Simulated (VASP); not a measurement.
# ZnNi (P4/mmm) in VASP: single point with r2SCAN

Aim: the single point of ZnNi with r2SCAN.

Program: VASP 6.6.1. These are calculated values, not measurements. Logs are shortened: lines on timing, memory, paths and dates and some standing lists are left out, and cuts for length are marked.

### Step 1. The cell of the first run

It takes space group P4/mmm (No. 123, tetragonal). Conventional cell: a = 3.054 Å, b = 3.054 Å, c = 2.763 Å, α = 90.00°, β = 90.00°, γ = 90.00°. Within 3.4 Å of Zn (site symmetry 4/mmm) lie 8 Ni at 2.56 Å and 6 Zn at 2.76 to 3.05 Å. Within 3.4 Å of Ni (site symmetry 4/mmm) lie 8 Zn at 2.56 Å and 6 Ni at 2.76 to 3.05 Å.

### Step 2. Single point, r2SCAN, collinear spin, ferromagnetic start (strain +0.050 along x and y, -0.050 along z)

POSCAR

```
ZnNi
1.0
    3.0537150000      0.0000000000      0.0000000000
    0.0000000000      3.0537150000      0.0000000000
    0.0000000000      0.0000000000      2.7628850000
Zn Ni
1 1
Direct
    0.5000000000      0.5000000000      0.5000000000
    0.0000000000      0.0000000000      0.0000000000
```

INCAR.step1

```
PREC = Accurate
ENCUT = 520
ISMEAR = 0
SIGMA = 0.15
LREAL = F
LASPH = T
NELM = 150
ISPIN = 2
MAGMOM = 0 0.29
LMAXMIX = 4
NBANDS = 22
GGA = PE
ALGO = Normal
EDIFF = 1E-4
LWAVE = T
LCHARG = F
```

INCAR.step2

```
PREC = Accurate
ENCUT = 520
EDIFF = 1E-6
ISMEAR = 0
SIGMA = 0.15
LREAL = F
LASPH = T
NELM = 150
ALGO = Normal
ISIF = 2
LWAVE = F
LCHARG = T
ISPIN = 2
MAGMOM = 0 0.29
LORBIT = 11
LMAXMIX = 4
METAGGA = R2SCAN
LMIXTAU = T
LELF = T
LVHAR = T
NBANDS = 22
ISTART = 1
```

KPOINTS

```
regular mesh
0
Gamma
  16 16 16
```

Potentials or basis: VASP PAW PBE potentials, release 64 (Zn, Ni).

Command:

```bash
> cat potpaw_PBE.64/Zn/POTCAR potpaw_PBE.64/Ni/POTCAR > POTCAR
> cp INCAR.step1 INCAR
> mpirun -np 1 vasp_std > vasp.out
> cp INCAR.step2 INCAR
> mpirun -np 1 vasp_std > vasp.out
```

OUTCAR:

```text
PREC = Accurate
   ENCUT = 520
   EDIFF = 1E-6
   ISMEAR = 0
   LREAL = F
   LASPH = T
   NELM = 150
   ISIF = 2
   ISPIN = 2
   LORBIT = 11
   METAGGA = R2SCAN
   ISTART = 1

 ion  position               nearest neighbor table
   1  0.500  0.500  0.500-   2 2.56   2 2.56   2 2.56   2 2.56   2 2.56   2 2.56   2 2.56   2 2.56

   2  0.000  0.000  0.000-   1 2.56   1 2.56   1 2.56   1 2.56   1 2.56   1 2.56   1 2.56   1 2.56

  LATTYP: Found a simple tetragonal cell.
 ALAT       =     3.0537150000
 C/A-ratio  =     0.9047619048

  Lattice vectors:

 A1 = (   3.0537150000,   0.0000000000,   0.0000000000)
 A2 = (   0.0000000000,   3.0537150000,   0.0000000000)
 A3 = (   0.0000000000,   0.0000000000,   2.7628850000)

Analysis of symmetry for initial positions (statically):
=====================================================================
 Subroutine PRICEL returns:
 Original cell was already a primitive cell.

 Routine SETGRP: Setting up the symmetry group for a
 simple tetragonal supercell.

 Subroutine GETGRP returns: Found 16 space group operations
 (whereof 16 operations were pure point group operations)
 out of a pool of 16 trial point group operations.

The static configuration has the point symmetry D_4h.

Analysis of symmetry for dynamics (positions and initial velocities):
=====================================================================
 Subroutine PRICEL returns:
 Original cell was already a primitive cell.

 Routine SETGRP: Setting up the symmetry group for a
 simple tetragonal supercell.

 Subroutine GETGRP returns: Found 16 space group operations
 (whereof 16 operations were pure point group operations)
 out of a pool of 16 trial point group operations.

The dynamic configuration has the point symmetry D_4h.

Analysis of structural, dynamic, and magnetic symmetry:
=====================================================================
 Subroutine PRICEL returns:
 Original cell was already a primitive cell.

 Routine SETGRP: Setting up the symmetry group for a
 simple tetragonal supercell.

 Subroutine GETGRP returns: Found 16 space group operations
 (whereof 16 operations were pure point group operations)
 out of a pool of 16 trial point group operations.

The overall configuration has the point symmetry D_4h.

 Subroutine INISYM returns: Found 16 space group operations
 (whereof 16 operations are pure point group operations),
 and found     1 'primitive' translations

----------------------------------------------------------------------------------------

                                     Primitive cell

  volume of cell :      25.7644

  direct lattice vectors                    reciprocal lattice vectors
     3.053715000  0.000000000  0.000000000     0.327469983  0.000000000  0.000000000
     0.000000000  3.053715000  0.000000000     0.000000000  0.327469983  0.000000000
     0.000000000  0.000000000  2.762885000     0.000000000  0.000000000  0.361940508

  length of vectors
     3.053715000  3.053715000  2.762885000     0.327469983  0.327469983  0.361940508

  position of ions in fractional coordinates (direct lattice)
     0.500000000  0.500000000  0.500000000
     0.000000000  0.000000000  0.000000000

  ion indices of the primitive-cell ions
   primitive index   ion index
                 1           1
                 2           2

----------------------------------------------------------------------------------------

 KPOINTS: regular mesh

Automatic generation of k-mesh.
 Grid dimensions read from file:
 generate k-points for:   16   16   16

 Generating k-lattice:

  Cartesian coordinates                     Fractional coordinates (reciprocal lattice)
     0.020466874  0.000000000  0.000000000     0.062500000  0.000000000  0.000000000
     0.000000000  0.020466874  0.000000000     0.000000000  0.062500000  0.000000000
     0.000000000  0.000000000  0.022621282     0.000000000  0.000000000  0.062500000

  Length of vectors
     0.020466874  0.020466874  0.022621282

  Shift w.r.t. Gamma in fractional coordinates (k-lattice)
     0.000000000  0.000000000  0.000000000

 Subroutine IBZKPT returns following result:
 ===========================================

 Found    405 irreducible k-points:

 Following reciprocal coordinates:
            Coordinates               Weight
  0.000000  0.000000  0.000000      1.000000
  0.062500  0.000000  0.000000      4.000000
  0.125000  0.000000  0.000000      4.000000
  0.187500  0.000000  0.000000      4.000000
  0.250000  0.000000  0.000000      4.000000
  0.312500  0.000000  0.000000      4.000000
[... 16 lines left out ...]
  0.437500  0.125000  0.000000      8.000000
  0.500000  0.125000  0.000000      4.000000
 [... further k-points ...]
   k-points           NKPTS =    405   k-points in BZ     NKDIM =    405   number of bands    NBANDS=     22
   number of dos      NEDOS =    301   number of ions     NIONS =      2
   total plane-waves  NPLWV =  13824
   dimension x,y,z NGX =    24 NGY =   24 NGZ =   24
   dimension x,y,z NGXF=    48 NGYF=   48 NGZF=   48
   ions per type =               1   1
   NGX,Y,Z   is equivalent  to a cutoff of  13.07, 13.07, 14.44 a.u.
   NGXF,Y,Z  is equivalent  to a cutoff of  26.13, 26.13, 28.88 a.u.
 SYSTEM =  unknown system
   PREC   = accura    normal or accurate (medium, high low for compatibility)
   ISTART =      1    job   : 0-new  1-cont  2-samecut
   ICHARG =      0    charge: 1-file 2-atom 10-const
   ISPIN  =      2    spin polarized calculation?
   LNONCOLLINEAR =      F non collinear calculations
   LSORBIT =      F    spin-orbit coupling
   LASPH  =      T    aspherical Exc in radial PAW
   ENCUT  =  520.0 eV  38.22 Ry    6.18 a.u.   5.68  5.68  5.14*2*pi/ulx,y,z
   NELM   =    150;   NELMIN=  2; NELMDL=  0     # of ELM steps
   EDIFF  = 0.1E-05   stopping-criterion for ELM
   LREAL  =      F    real-space projection
   EDIFFG = 0.1E-04   stopping-criterion for IOM
   NSW    =      0    number of steps for IOM
   IBRION =     -1    ionic relax: 0-MD 1-quasi-New 2-CG
   NFREE  =      0    steps in history (QN), initial steepest desc. (CG)
   ISIF   =      2    stress and relaxation
   ISYM   =      2    0-nonsym 1-usesym 2-fastsym
   POTIM  = 0.5000    time-step for ionic-motion
   TEBEG  =    0.0;   TEEND  =   0.0 temperature during run
   PSTRESS=    0.0 pullay stress
   NELECT =      22.0000    total number of electrons
   NUPDOWN=      -1.0000    fix difference up-down
   EMIN   =  10.00;   EMAX   =-10.00  energy-range for DOS
   EFERMI =   0.00;   METHOD = LEGACY
   ISMEAR =     0;   SIGMA  =   0.15  broadening in eV -4-tet -1-fermi 0-gaus
   EFERMI_NEDOS =   21; number of points for ismear=-14 and -15
   IALGO  =     38    algorithm
   IMIX   =      4    mixing-type and parameters
     AMIX     =   0.40;   BMIX     =  1.00
     AMIX_MAG =   1.60;   BMIX_MAG =  1.00
  volume/ion in A,a.u.               =      12.88        86.93
  Fermi-wavevector in a.u.,A,eV,Ry     =   1.553135  2.934999 32.820346  2.412227
  Thomas-Fermi vector in A             =   2.657409
   LORBIT       =     11    0 simple, 1 ext, 2 COOP (PROOUT), +10 PAW based schemes
   METAGGA = R2SCAN    functional components
   LHFCALC =     F    Hartree Fock is set to
   AEXX    =    0.0000 exact exchange contribution
   IVDW    =     0    specifies the selected vdW correction
   LEPSILON=     F    determine dielectric tensor
   LRPA    =     F    only Hartree local field effects (RPA)
 spin polarized calculation
 Gauss-broadening in eV      SIGMA  =   0.15
  energy-cutoff  :      520.00
  volume of cell :       25.76
 maximum number of plane-waves:       716
 NGX is ok and might be reduce to    24
   NGX = 11   NGY = 11   NGZ = 11

 number of electron      22.0000007 magnetization      -0.0000864

 Free energy of the ion-electron system (eV)
  ---------------------------------------------------
  ext. energy  EPLUGINS =         0.00000000
  ---------------------------------------------------
  free energy    TOTEN  =       -21.22217065 eV

  energy without entropy =      -21.21180856  energy(sigma->0) =      -21.21698961

 E-fermi :   5.2271     XC(G=0): -13.4434

 val. band max:        5.2264600867   @ k =   0.4375   0.1250   0.1875
 cond. band min:       5.2283683097   @ k =   0.3125   0.1875   0.5000
 fundamental gap:      0.0019082230
 Fermi energy:         5.2271419205

 spin component 1

 k-point     1 :       0.0000    0.0000    0.0000
  band No.  band energies     occupation
      1      -4.7006      1.00000
      2      -2.4738      1.00000
      3      -2.3770      1.00000
      4      -1.7827      1.00000
      5      -1.6597      1.00000
      6      -1.6597      1.00000
[... 14 lines left out ...]
     21      31.8776      0.00000
     22      32.4237      0.00000

 k-point     2 :       0.0625    0.0000    0.0000
  band No.  band energies     occupation
      1      -4.6323      1.00000
      2      -2.4663      1.00000
      3      -2.3645      1.00000
      4      -1.7875      1.00000
      5      -1.6638      1.00000
      6      -1.6578      1.00000
[... 14 lines left out ...]
     21      31.7369      0.00000
     22      31.8844      0.00000

 k-point     3 :       0.1250    0.0000    0.0000
  band No.  band energies     occupation
      1      -4.4295      1.00000
      2      -2.4452      1.00000
      3      -2.3272      1.00000
      4      -1.8013      1.00000
      5      -1.6755      1.00000
      6      -1.6523      1.00000
[... 14 lines left out ...]
     21      30.3458      0.00000
     22      32.1678      0.00000
[... 476 lines left out ...]
 k-point    23 :       0.4375    0.1250    0.0000
  band No.  band energies     occupation
      1      -2.5307      1.00000
      2      -2.1678      1.00000
      3      -2.0405      1.00000
      4      -1.7710      1.00000
      5      -1.6428      1.00000
      6      -0.7032      1.00000
[... 14 lines left out ...]
     21      32.3564      0.00000
     22      33.1341      0.00000

 k-point    24 :       0.5000    0.1250    0.0000
  band No.  band energies     occupation
      1      -2.4954      1.00000
      2      -2.1412      1.00000
      3      -2.0542      1.00000
      4      -1.7752      1.00000
      5      -1.6419      1.00000
      6       0.0798      1.00000
[... 14 lines left out ...]
     21      33.5592      0.00000
     22      34.2587      0.00000

 [... further k-points ...]

 spin component 2

 k-point     1 :       0.0000    0.0000    0.0000
  band No.  band energies     occupation
      1      -4.7005      1.00000
      2      -2.4737      1.00000
      3      -2.3770      1.00000
      4      -1.7827      1.00000
      5      -1.6597      1.00000
      6      -1.6597      1.00000
[... 14 lines left out ...]
     21      31.8776      0.00000
     22      32.4223      0.00000

 k-point     2 :       0.0625    0.0000    0.0000
  band No.  band energies     occupation
      1      -4.6323      1.00000
      2      -2.4663      1.00000
      3      -2.3645      1.00000
      4      -1.7875      1.00000
      5      -1.6638      1.00000
      6      -1.6578      1.00000
[... 14 lines left out ...]
     21      31.7369      0.00000
     22      31.8843      0.00000

 k-point     3 :       0.1250    0.0000    0.0000
  band No.  band energies     occupation
      1      -4.4295      1.00000
      2      -2.4452      1.00000
      3      -2.3272      1.00000
      4      -1.8013      1.00000
      5      -1.6755      1.00000
      6      -1.6523      1.00000
[... 14 lines left out ...]
     21      30.3458      0.00000
     22      32.1678      0.00000
[... 476 lines left out ...]
 k-point    23 :       0.4375    0.1250    0.0000
  band No.  band energies     occupation
      1      -2.5307      1.00000
      2      -2.1678      1.00000
      3      -2.0405      1.00000
      4      -1.7710      1.00000
      5      -1.6428      1.00000
      6      -0.7031      1.00000
[... 14 lines left out ...]
     21      32.3564      0.00000
     22      33.1341      0.00000

 k-point    24 :       0.5000    0.1250    0.0000
  band No.  band energies     occupation
      1      -2.4954      1.00000
      2      -2.1412      1.00000
      3      -2.0542      1.00000
      4      -1.7752      1.00000
      5      -1.6419      1.00000
      6       0.0798      1.00000
[... 14 lines left out ...]
     21      33.5592      0.00000
     22      34.2587      0.00000

 [... further k-points ...]

------------------------ aborting loop because EDIFF is reached ----------------------------------------

  FORCE on cell =-STRESS in cart. coord.  units (eV):
  Direction    XX          YY          ZZ          XY          YZ          ZX
  --------------------------------------------------------------------------------------
  -------------------------------------------------------------------------------------
  Total       -2.3216503     -2.3216503     -1.8321690      0.0000000     -0.0000000      0.0000000
  in kB     -144.3735274   -144.3735274   -113.9347767      0.0000000     -0.0000000      0.0000000
  external PRESSURE =    -134.2272772 kB  Pullay stress =       0.0000000 kB

 VOLUME and BASIS-vectors are now :
 -----------------------------------------------------------------------------
  energy-cutoff  :      520.00
  volume of cell :       25.76
      direct lattice vectors                 reciprocal lattice vectors
     3.053715000  0.000000000  0.000000000     0.327469983  0.000000000  0.000000000
     0.000000000  3.053715000  0.000000000     0.000000000  0.327469983  0.000000000
     0.000000000  0.000000000  2.762885000     0.000000000  0.000000000  0.361940508

 POSITION                                       TOTAL-FORCE (eV/Angst)
 -----------------------------------------------------------------------------------
      1.52686      1.52686      1.38144         0.000000      0.000000      0.000000
      0.00000      0.00000      0.00000         0.000000      0.000000      0.000000
 -----------------------------------------------------------------------------------
    total drift:                                0.000000      0.000000     -0.000000

  FREE ENERGIE OF THE ION-ELECTRON SYSTEM (eV)
  ---------------------------------------------------
  free  energy   TOTEN  =       -21.2221706519 eV

  energy  without entropy=      -21.2118085610  energy(sigma->0) =      -21.21698961

 total charge

# of ion       s       p       d       tot
------------------------------------------
    1        0.581   0.504   9.751  10.836
    2        0.410   0.385   8.428   9.223
--------------------------------------------------
tot          0.991   0.889  18.179  20.059

 magnetization (x)

# of ion       s       p       d       tot
------------------------------------------
    1        0.000   0.000   0.000   0.000
    2       -0.000   0.000  -0.000  -0.000
--------------------------------------------------
tot         -0.000   0.000  -0.000  -0.000
```

Run time: 40 min. Hardware: 1 thread of Oxide Virtual Turin-like, shared host; peak memory 0.41 GiB.

What came out:

* Free energy: -21.2222 eV
* Pressure: -13.4 GPa
* Band gap on the k mesh: zero (filled and empty bands overlap)
* Net moment: 0.00 μB per cell
* Valence electrons inside the program's atomic spheres: Zn 10.84; Ni 9.22

Caveat: the cell differs from its parent crystal (strain +0.050 along x and y, -0.050 along z); the cell stands under tension; the PAW data sets were made with another functional, which shifts forces and pressure a little.
